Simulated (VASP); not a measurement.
# A VASP study of ZrSe3 (LDA): structure first, properties next, part 4 of 7

Aim: relax ZrSe3, then compute properties on the relaxed cell. The start is a cell from a database of measured crystal structures.

VASP 6.6.1; LDA; plane waves and PAW (Zr_sv, Se).

So far. Step 5 (Band structure (LDA)): There is no gap at this level. Step 6 (Density of states (LDA)): The finer mesh and the other smearing move the Fermi level by +0.12 eV from the 4×5×2 run, one measure of the sampling error in the zero of the bands above. Of the states within 0.3 eV of the Fermi level, the largest shares in the PAW spheres are Se p 51 % and Zr d 8 %. The rest lies in smaller channels or between the spheres.

**7. Vibrations at Γ (LDA)**

Zone-centre modes test whether the atoms sit at a minimum within this cell. IBRION = 8 takes the force constants from linear response, which needs tightly converged orbitals.

INCAR

```
SYSTEM = ZrSe3
PREC = Accurate
ENCUT = 400
EDIFF = 1E-08
NELM = 100
ISMEAR = 1
SIGMA = 0.2
LREAL = .FALSE.
ALGO = Normal
GGA = CA
NBANDS = 38
LASPH = .TRUE.
LORBIT = 11
LWAVE = .FALSE.
LCHARG = .FALSE.
KPAR = 4
IBRION = 8
ISIF = 2
```

POSCAR

```
ZrSe3
1.0
    5.2910288191      0.0000000000      0.0723775322
    0.0000000000      3.6394842878      0.0000000000
   -1.0770627976      0.0000000000      9.1246278016
Zr Se
2 6
Direct
    0.2797387606      0.2500000000      0.6656053252
    0.7202612394      0.7500000000      0.3343946748
    0.7608514160      0.2500000000      0.5586157873
    0.2391485840      0.7500000000      0.4413842127
    0.4574537842      0.2500000000      0.1646723995
    0.5425462158      0.7500000000      0.8353276005
    0.9187810535      0.2500000000      0.1621993837
    0.0812189465      0.7500000000      0.8378006163
```

KPOINTS

```
Automatic mesh
0
Gamma
6 8 4
0 0 0
```

Potentials, in the order of the species: Zr_sv and Se (LDA family, release 64).

On the command line:

```console
$ mpirun -np 4 vasp_std
```

The program printed:

```text
[... set-up lines as in an earlier step ...]
 entering main loop
       N       E                     dE             d eps       ncg     rms          rms(c)
DAV:   1     0.402560518023E+03    0.40256E+03   -0.24927E+04  5352   0.118E+03
DAV:   2    -0.179757146343E+02   -0.42054E+03   -0.41009E+03  6496   0.309E+02
DAV:   3    -0.523842648636E+02   -0.34409E+02   -0.33996E+02  7776   0.763E+01
DAV:   4    -0.546655160735E+02   -0.22813E+01   -0.22772E+01  8192   0.164E+01
DAV:   5    -0.547479104604E+02   -0.82394E-01   -0.82386E-01  7250   0.248E+00    0.220E+01
DAV:   6    -0.524989709401E+02    0.22489E+01   -0.74191E+00  6286   0.114E+01    0.935E+00
DAV:   7    -0.523506073161E+02    0.14836E+00   -0.97140E-01  7590   0.395E+00    0.352E+00
DAV:   8    -0.523388174136E+02    0.11790E-01   -0.13175E-01  6996   0.153E+00    0.847E-01
DAV:   9    -0.523373013073E+02    0.15161E-02   -0.14672E-02  6492   0.578E-01    0.320E-01
DAV:  10    -0.523370271501E+02    0.27416E-03   -0.22628E-03  7610   0.243E-01    0.913E-02
DAV:  11    -0.523370358324E+02   -0.86823E-05   -0.27070E-04  6356   0.796E-02    0.242E-02
DAV:  12    -0.523370325595E+02    0.32729E-05   -0.23700E-05  6804   0.186E-02    0.131E-02
DAV:  13    -0.523370325502E+02    0.92841E-08   -0.53149E-06  6522   0.113E-02    0.315E-03
DAV:  14    -0.523370325975E+02   -0.47302E-07   -0.49942E-07  6898   0.353E-03    0.106E-03
DAV:  15    -0.523370325999E+02   -0.24193E-08   -0.48599E-08  6326   0.979E-04
   1 F= -.52337033E+02 E0= -.52336891E+02  d E =-.424048E-03
 Linear response reoptimize wavefunctions to high precision
DAV:   1    -0.523370326010E+02   -0.10868E-08   -0.98355E-09  4900   0.471E-04
DAV:   2    -0.523370326011E+02   -0.10914E-09   -0.10855E-09  3902   0.140E-04
DAV:   3    -0.523370326011E+02    0.13642E-10   -0.28015E-10  3884   0.674E-05
 Linear response DOF=          12
 Linear response progress:
  Degree of freedom:   1/ 12
       N       E                     dE             d eps       ncg     rms          rms(c)
RMM:   1    -0.748745294851E+00   -0.74875E+00    0.29326E+00  6158   0.104E+01
RMM:   2    -0.696305318370E+00    0.52440E-01   -0.26274E-01  8695   0.205E+00    0.179E-01
RMM:   3    -0.699488137255E+00   -0.31828E-02   -0.55704E-02 10072   0.642E-01    0.656E-02
RMM:   4    -0.702142828096E+00   -0.26547E-02   -0.94145E-03 12592   0.202E-01    0.641E-02
RMM:   5    -0.702251297151E+00   -0.10847E-03   -0.44296E-04 12881   0.613E-02    0.317E-02
RMM:   6    -0.702140063514E+00    0.11123E-03   -0.15256E-04 12886   0.391E-02    0.119E-02
RMM:   7    -0.702103529669E+00    0.36534E-04   -0.58983E-05 13135   0.208E-02    0.318E-03
RMM:   8    -0.702127321588E+00   -0.23792E-04   -0.26287E-05 13955   0.128E-02    0.151E-03
RMM:   9    -0.702148091032E+00   -0.20769E-04   -0.12138E-05 13689   0.770E-03    0.741E-04
RMM:  10    -0.702154297191E+00   -0.62062E-05   -0.74997E-06 14172   0.528E-03    0.287E-04
RMM:  11    -0.702160028797E+00   -0.57316E-05   -0.57883E-06 13738   0.401E-03    0.368E-04
RMM:  12    -0.702161705747E+00   -0.16769E-05   -0.41607E-06 14322   0.310E-03    0.140E-04
RMM:  13    -0.702162262621E+00   -0.55687E-06   -0.33062E-06 14654   0.253E-03    0.758E-05
RMM:  14    -0.702161556886E+00    0.70573E-06   -0.25369E-06 14352   0.210E-03    0.151E-04
RMM:  15    -0.702162126644E+00   -0.56976E-06   -0.19813E-06 14171   0.180E-03    0.155E-04
RMM:  16    -0.702162845686E+00   -0.71904E-06   -0.16300E-06 14083   0.155E-03    0.167E-04
RMM:  17    -0.702163258213E+00   -0.41253E-06   -0.13768E-06 14361   0.135E-03    0.180E-04
 first order change of Fermi-energy  -0.83961E-02
 force on displaced ion       1 direction 1 : -12.383   0.000  -0.026
 Linear response progress:
  Degree of freedom:   2/ 12
       N       E                     dE             d eps       ncg     rms          rms(c)
RMM:   1    -0.704642559467E+00   -0.70464E+00    0.30445E+00  8769   0.106E+01
RMM:   2    -0.647736936155E+00    0.56906E-01   -0.23971E-01 12287   0.208E+00    0.201E-01
RMM:   3    -0.651120006154E+00   -0.33831E-02   -0.53884E-02 14138   0.631E-01    0.717E-02
RMM:   4    -0.653796577626E+00   -0.26766E-02   -0.93844E-03 18102   0.203E-01    0.614E-02
RMM:   5    -0.653972702827E+00   -0.17613E-03   -0.35421E-04 17678   0.644E-02    0.155E-02
RMM:   6    -0.653872722222E+00    0.99981E-04   -0.99266E-05 19192   0.307E-02    0.742E-03
RMM:   7    -0.653847395253E+00    0.25327E-04   -0.33026E-05 19295   0.170E-02    0.137E-03
RMM:   8    -0.653865772455E+00   -0.18377E-04   -0.12995E-05 20122   0.969E-03    0.644E-04
RMM:   9    -0.653873836493E+00   -0.80640E-05   -0.13310E-05 20225   0.619E-03    0.306E-04
RMM:  10    -0.653876741985E+00   -0.29055E-05   -0.87347E-06 20327   0.442E-03    0.964E-05
RMM:  11    -0.653879335558E+00   -0.25936E-05   -0.69273E-06 20465   0.333E-03    0.168E-04
RMM:  12    -0.653880610286E+00   -0.12747E-05   -0.61648E-06 20671   0.262E-03    0.579E-05
RMM:  13    -0.653882051264E+00   -0.14410E-05   -0.41398E-06 20529   0.216E-03    0.373E-05
RMM:  14    -0.653884007315E+00   -0.19561E-05   -0.38127E-06 20180   0.183E-03    0.194E-05
RMM:  15    -0.653882605680E+00    0.14016E-05   -0.28916E-06 19558   0.159E-03    0.624E-05
RMM:  16    -0.653881645829E+00    0.95985E-06   -0.19627E-06 20305   0.139E-03    0.118E-04
RMM:  17    -0.653883039683E+00   -0.13939E-05   -0.18201E-06 18967   0.123E-03    0.936E-05
RMM:  18    -0.653883160366E+00   -0.12068E-06   -0.16622E-06 20590   0.108E-03    0.108E-04
RMM:  19    -0.653883293817E+00   -0.13345E-06   -0.15854E-06 20750   0.972E-04    0.120E-04
RMM:  20    -0.653883715562E+00   -0.42175E-06   -0.12778E-06 19647   0.887E-04    0.118E-04
RMM:  21    -0.653883902222E+00   -0.18666E-06   -0.12460E-06 20410   0.808E-04    0.124E-04
 first order change of Fermi-energy  -0.32596E-03
 force on displaced ion       1 direction 2 :  -0.000 -10.538  -0.003
 Linear response progress:
  Degree of freedom:   3/ 12
       N       E                     dE             d eps       ncg     rms          rms(c)
RMM:   1    -0.779298993452E+00   -0.77930E+00    0.30945E+00  6166   0.106E+01
RMM:   2    -0.723035108222E+00    0.56264E-01   -0.26091E-01  8695   0.218E+00    0.214E-01
RMM:   3    -0.726332644809E+00   -0.32975E-02   -0.59810E-02 10342   0.697E-01    0.905E-02
RMM:   4    -0.729376321552E+00   -0.30437E-02   -0.10268E-02 12579   0.222E-01    0.735E-02
RMM:   5    -0.729609193515E+00   -0.23287E-03   -0.38203E-04 12953   0.612E-02    0.375E-02
RMM:   6    -0.729595219611E+00    0.13974E-04   -0.10115E-04 13046   0.341E-02    0.773E-03
RMM:   7    -0.729536886879E+00    0.58333E-04   -0.42196E-05 13516   0.168E-02    0.266E-03
[...]
RMM:   4    -0.989259573649E-01   -0.92964E-04   -0.22632E-04 12247   0.418E-02    0.222E-02
RMM:   5    -0.989646769245E-01   -0.38720E-04   -0.63033E-05 13072   0.198E-02    0.561E-03
RMM:   6    -0.989653273846E-01   -0.65046E-06   -0.20562E-05 13549   0.958E-03    0.368E-03
RMM:   7    -0.989666748064E-01   -0.13474E-05   -0.14023E-05 13550   0.526E-03    0.147E-03
RMM:   8    -0.989671283140E-01   -0.45351E-06   -0.85900E-06 13935   0.283E-03    0.386E-04
RMM:   9    -0.989677476504E-01   -0.61934E-06   -0.37818E-06 14197   0.156E-03    0.225E-04
RMM:  10    -0.989679652574E-01   -0.21761E-06    0.39988E-07 14662   0.881E-04    0.122E-04
RMM:  11    -0.989681716349E-01   -0.20638E-06   -0.55795E-07 14408   0.541E-04    0.655E-05
RMM:  12    -0.989681739961E-01   -0.23612E-08    0.45984E-07 14704   0.351E-04    0.224E-05
RMM:  13    -0.989682142454E-01   -0.40249E-07   -0.34194E-07 14543   0.249E-04    0.227E-05
RMM:  14    -0.989682684400E-01   -0.54195E-07    0.16870E-07 14306   0.195E-04    0.743E-06
RMM:  15    -0.989682947717E-01   -0.26332E-07    0.97347E-08 14555   0.165E-04    0.430E-06
RMM:  16    -0.989683094530E-01   -0.14681E-07    0.22357E-07 14501   0.149E-04    0.206E-06
RMM:  17    -0.989683198995E-01   -0.10446E-07    0.23053E-07 14271   0.141E-04    0.113E-06
RMM:  18    -0.989683235491E-01   -0.36496E-08    0.25836E-07 14159   0.137E-04    0.818E-07
RMM:  19    -0.989683252000E-01   -0.16509E-08    0.22752E-07 13460   0.134E-04    0.775E-07
RMM:  20    -0.989683279320E-01   -0.27320E-08    0.24751E-07 13441   0.133E-04    0.433E-07
RMM:  21    -0.989683278003E-01    0.13167E-09    0.22717E-07 12641   0.133E-04    0.422E-07
RMM:  22    -0.989683296986E-01   -0.18983E-08    0.24122E-07 12518   0.132E-04    0.257E-07
RMM:  23    -0.989683301862E-01   -0.48762E-09    0.26585E-07 12170   0.132E-04    0.708E-08
 first order change of Fermi-energy   0.10852E+00
 force on displaced ion       5 direction 3 :  -3.028   0.000  -4.700
 Linear response progress:
  Degree of freedom:  10/ 12
       N       E                     dE             d eps       ncg     rms          rms(c)
RMM:   1    -0.959181476523E-01   -0.95918E-01    0.72447E-04 13671   0.936E-01
RMM:   2    -0.886630138897E-01    0.72551E-02   -0.60506E-03 10384   0.279E-01    0.212E-01
RMM:   3    -0.886049180312E-01    0.58096E-04   -0.28155E-03 10410   0.144E-01    0.108E-01
RMM:   4    -0.885546736624E-01    0.50244E-04   -0.36447E-04 11062   0.606E-02    0.593E-02
RMM:   5    -0.887048241857E-01   -0.15015E-03   -0.11929E-04 12106   0.331E-02    0.141E-02
RMM:   6    -0.887243357366E-01   -0.19512E-04   -0.33827E-05 13231   0.151E-02    0.535E-03
RMM:   7    -0.887175043541E-01    0.68314E-05   -0.32332E-06 13262   0.724E-03    0.246E-03
RMM:   8    -0.887143450650E-01    0.31593E-05    0.52584E-06 13854   0.367E-03    0.898E-04
RMM:   9    -0.887148414676E-01   -0.49640E-06    0.41060E-06 14027   0.203E-03    0.321E-04
RMM:  10    -0.887156816178E-01   -0.84015E-06    0.71324E-06 14287   0.111E-03    0.149E-04
RMM:  11    -0.887158743497E-01   -0.19273E-06    0.30294E-06 14448   0.639E-04    0.757E-05
RMM:  12    -0.887160504014E-01   -0.17605E-06    0.18746E-06 14440   0.404E-04    0.298E-05
RMM:  13    -0.887160530667E-01   -0.26653E-08    0.12055E-06 14523   0.272E-04    0.180E-05
RMM:  14    -0.887160808785E-01   -0.27812E-07    0.54571E-07 14313   0.207E-04    0.988E-06
RMM:  15    -0.887161165693E-01   -0.35691E-07    0.64442E-07 14193   0.173E-04    0.773E-06
RMM:  16    -0.887160950264E-01    0.21543E-07    0.30145E-07 14075   0.156E-04    0.668E-06
RMM:  17    -0.887161055346E-01   -0.10508E-07    0.22401E-07 14115   0.147E-04    0.284E-06
RMM:  18    -0.887161121207E-01   -0.65862E-08    0.20835E-07 14276   0.142E-04    0.799E-07
RMM:  19    -0.887161104244E-01    0.16963E-08    0.10081E-07 13561   0.139E-04    0.104E-06
RMM:  20    -0.887161130530E-01   -0.26286E-08    0.11536E-07 13452   0.138E-04    0.298E-07
RMM:  21    -0.887161137136E-01   -0.66054E-09    0.12158E-07 12870   0.138E-04    0.296E-07
RMM:  22    -0.887161134292E-01    0.28433E-09   -0.29552E-08 12385   0.137E-04    0.204E-07
 first order change of Fermi-energy  -0.11322E+01
 force on displaced ion       7 direction 1 :  -5.013   0.000   3.200
 Linear response progress:
  Degree of freedom:  11/ 12
       N       E                     dE             d eps       ncg     rms          rms(c)
RMM:   1    -0.857189182616E-01   -0.85719E-01   -0.82686E-03 18721   0.961E-01
RMM:   2    -0.796864081753E-01    0.60325E-02   -0.93614E-03 14390   0.282E-01    0.878E-02
RMM:   3    -0.799133878446E-01   -0.22698E-03   -0.15689E-03 17052   0.893E-02    0.537E-02
RMM:   4    -0.801400104833E-01   -0.22662E-03   -0.23486E-04 15882   0.498E-02    0.712E-03
RMM:   5    -0.801250537750E-01    0.14957E-04   -0.65139E-05 18025   0.184E-02    0.493E-03
RMM:   6    -0.801326967105E-01   -0.76429E-05   -0.10667E-05 18209   0.823E-03    0.173E-03
RMM:   7    -0.801328163181E-01   -0.11961E-06   -0.22282E-05 19122   0.370E-03    0.812E-04
RMM:   8    -0.801356369815E-01   -0.28207E-05   -0.15140E-05 19324   0.209E-03    0.478E-04
RMM:   9    -0.801370383911E-01   -0.14014E-05   -0.63248E-06 19737   0.110E-03    0.166E-04
RMM:  10    -0.801374654142E-01   -0.42702E-06   -0.46183E-06 20046   0.641E-04    0.387E-05
RMM:  11    -0.801373371060E-01    0.12831E-06   -0.33157E-06 20253   0.389E-04    0.527E-05
RMM:  12    -0.801374140276E-01   -0.76922E-07   -0.20911E-06 20166   0.273E-04    0.488E-05
RMM:  13    -0.801373701458E-01    0.43882E-07   -0.11785E-06 20142   0.207E-04    0.737E-05
RMM:  14    -0.801374411538E-01   -0.71008E-07   -0.77457E-07 19033   0.182E-04    0.419E-05
RMM:  15    -0.801374969737E-01   -0.55820E-07   -0.41963E-07 19479   0.163E-04    0.256E-05
RMM:  16    -0.801375627889E-01   -0.65815E-07   -0.18906E-07 19037   0.154E-04    0.151E-05
RMM:  17    -0.801376227147E-01   -0.59926E-07   -0.59321E-08 18829   0.148E-04    0.115E-05
RMM:  18    -0.801376460988E-01   -0.23384E-07    0.15832E-08 19485   0.144E-04    0.877E-06
RMM:  19    -0.801376515334E-01   -0.54346E-08    0.68393E-08 19379   0.142E-04    0.329E-06
 first order change of Fermi-energy   0.14344E-03
 force on displaced ion       7 direction 2 :  -0.012  -3.608   0.006
 Linear response progress:
  Degree of freedom:  12/ 12
       N       E                     dE             d eps       ncg     rms          rms(c)
RMM:   1    -0.105616450996E+00   -0.10562E+00   -0.93621E-03 13344   0.963E-01
RMM:   2    -0.987200910503E-01    0.68964E-02   -0.78530E-03 10410   0.289E-01    0.129E-01
RMM:   3    -0.988215137931E-01   -0.10142E-03   -0.13464E-03 11388   0.941E-02    0.868E-02
RMM:   4    -0.989162207493E-01   -0.94707E-04   -0.22423E-04 12202   0.408E-02    0.237E-02
RMM:   5    -0.989547960006E-01   -0.38575E-04   -0.43778E-05 13119   0.187E-02    0.514E-03
RMM:   6    -0.989559349487E-01   -0.11389E-05   -0.46370E-07 13565   0.843E-03    0.337E-03
RMM:   7    -0.989573795676E-01   -0.14446E-05   -0.24415E-07 13515   0.471E-03    0.117E-03
RMM:   8    -0.989582115475E-01   -0.83198E-06   -0.51841E-06 14015   0.256E-03    0.362E-04
RMM:   9    -0.989587536307E-01   -0.54208E-06    0.20851E-06 14386   0.139E-03    0.226E-04
RMM:  10    -0.989593128754E-01   -0.55924E-06    0.98657E-07 14401   0.806E-04    0.937E-05
RMM:  11    -0.989594056404E-01   -0.92765E-07    0.11800E-06 14582   0.506E-04    0.499E-05
RMM:  12    -0.989594814092E-01   -0.75769E-07    0.47417E-08 14618   0.331E-04    0.223E-05
RMM:  13    -0.989595426313E-01   -0.61222E-07    0.66000E-08 14464   0.239E-04    0.124E-05
RMM:  14    -0.989595924487E-01   -0.49817E-07   -0.13095E-07 14653   0.189E-04    0.690E-06
RMM:  15    -0.989596257292E-01   -0.33280E-07    0.14132E-08 14340   0.163E-04    0.314E-06
RMM:  16    -0.989596477908E-01   -0.22062E-07   -0.74870E-08 14377   0.149E-04    0.235E-06
RMM:  17    -0.989596485020E-01   -0.71121E-09   -0.91905E-08 14272   0.141E-04    0.260E-06
 first order change of Fermi-energy  -0.10934E-01
 force on displaced ion       7 direction 3 :   3.219   0.000  -4.229
 Linear response finished
```

It took 52 min on 4 MPI ranks of AMD EPYC 7R43, shared host; peak memory 3.4 GiB; 3.2 h of CPU time.

(Continued in part 5 of 7.)

[Lines on the potential files, build, host, timing and source positions are cut from VASP's logs without a mark.]

[Logs are printed without paths, hosts, clocks, repeated set-up lines and the standing remarks that a program may print on its own settings, such as how far it seeks lower states.]

[Hosts, paths, dates, database ids (printed as entryN), source tags and the programs' standing remarks are cut or masked in the printed files.]

[A measured line is paired with the nearest computed mode of its activity, which favours agreement.]

[In band tables of VASP the shares of atoms and orbitals are scaled to a sum of 1 inside the atoms' spheres.]
